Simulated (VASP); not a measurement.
A run of VASP 6.6.1:

INCAR

```
SYSTEM = YbCuSb
PREC = Accurate
ENCUT = 520
EDIFF = 1E-8
ISMEAR = -1
SIGMA = 0.01
LREAL = .False.
LASPH = .True.
NELM = 100
ALGO = Normal
ISIF = 2
LWAVE = .False.
LCHARG = .False.
GGA = PE
LEFG = .True.
NBANDS = 49
```

Contents of KPOINTS:

```
Automatic mesh
0
Gamma
  4 4 2
  0 0 0
```

The input POSCAR:

```
YbCuSb
1.0
    4.5066496700      0.0000000000      0.0000000000
   -2.2533248300      3.9028731000      0.0000000000
    0.0000000000      0.0000000000      7.4549870000
Yb Cu Sb
2 2 2
Direct
    0.0000000000      0.0000000000      0.2651920000
    0.0000000000      0.0000000000      0.7651920000
    0.6666666700      0.3333333300      0.4476690000
    0.3333333300      0.6666666700      0.9476690000
    0.3333333300      0.6666666700      0.5361390000
    0.6666666700      0.3333333300      0.0361390000
```

Potentials or basis: VASP PAW PBE potentials, release 64 (Yb, Cu, Sb).

Launch:

```console
$ cat potpaw_PBE.64/Yb/POTCAR potpaw_PBE.64/Cu/POTCAR potpaw_PBE.64/Sb/POTCAR > POTCAR
$ mpirun -np 1 vasp_std > vasp.out
```

Hardware: 1 thread of AMD EPYC 9R45 96-Core Processor (Zen 5) (shared host).

Question: How long does it take, and how much memory?

Answer: Wall time 2.1 min on 1 thread of AMD EPYC 9R45 96-Core Processor (Zen 5), on a shared host, peak memory 0.26 GiB. Counts: scf iterations 47, k points 8.
